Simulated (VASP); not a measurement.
```
CELL_PARAMETERS angstrom
      0.00000     3.28915     3.28915
      3.28915     0.00000     3.28915
      3.28915     3.28915     0.00000
ATOMIC_POSITIONS crystal
  Ba 0.00000 0.00000 0.00000
  Se 0.50000 0.50000 0.50000
```

Computed with PBEsol GGA, VASP's PBE PAW potentials (set 64) (plane waves; VASP 6.6.1). Settings: 400 eV cut-off, Gaussian smearing of 0.050 eV, potentials Ba_sv Se.

Unless said otherwise, spin-orbit coupling is left out, though it shifts the bands of the heavy elements here.

Q: Give the energies of bands 6 to 11 at the high-symmetry points, in eV from the valence-band maximum.

A: 
```csv
band,Γ,X,U,L,W
6,0.00,-0.78,-1.12,-2.15,-1.23
7,0.00,-0.23,-0.77,-1.16,-0.69
8,0.00,-0.23,-0.70,-1.16,-0.69
9,2.91,1.77,2.94,4.94,3.94
10,3.45,5.34,5.59,5.28,3.94
11,3.45,5.42,5.99,5.76,5.72
```

The gap is indirect, 1.77 eV, from the valence maximum at Γ to the conduction minimum at X.

Measured: gap 3.42 eV at 2 K (computed value off by -1.65 eV), as given by V. V. Sobolev et al., Journal of Applied Spectroscopy (2017), doi:10.1007/s10812-017-0427-1.

The compound is BaSe in the rock salt structure. It was relaxed first.
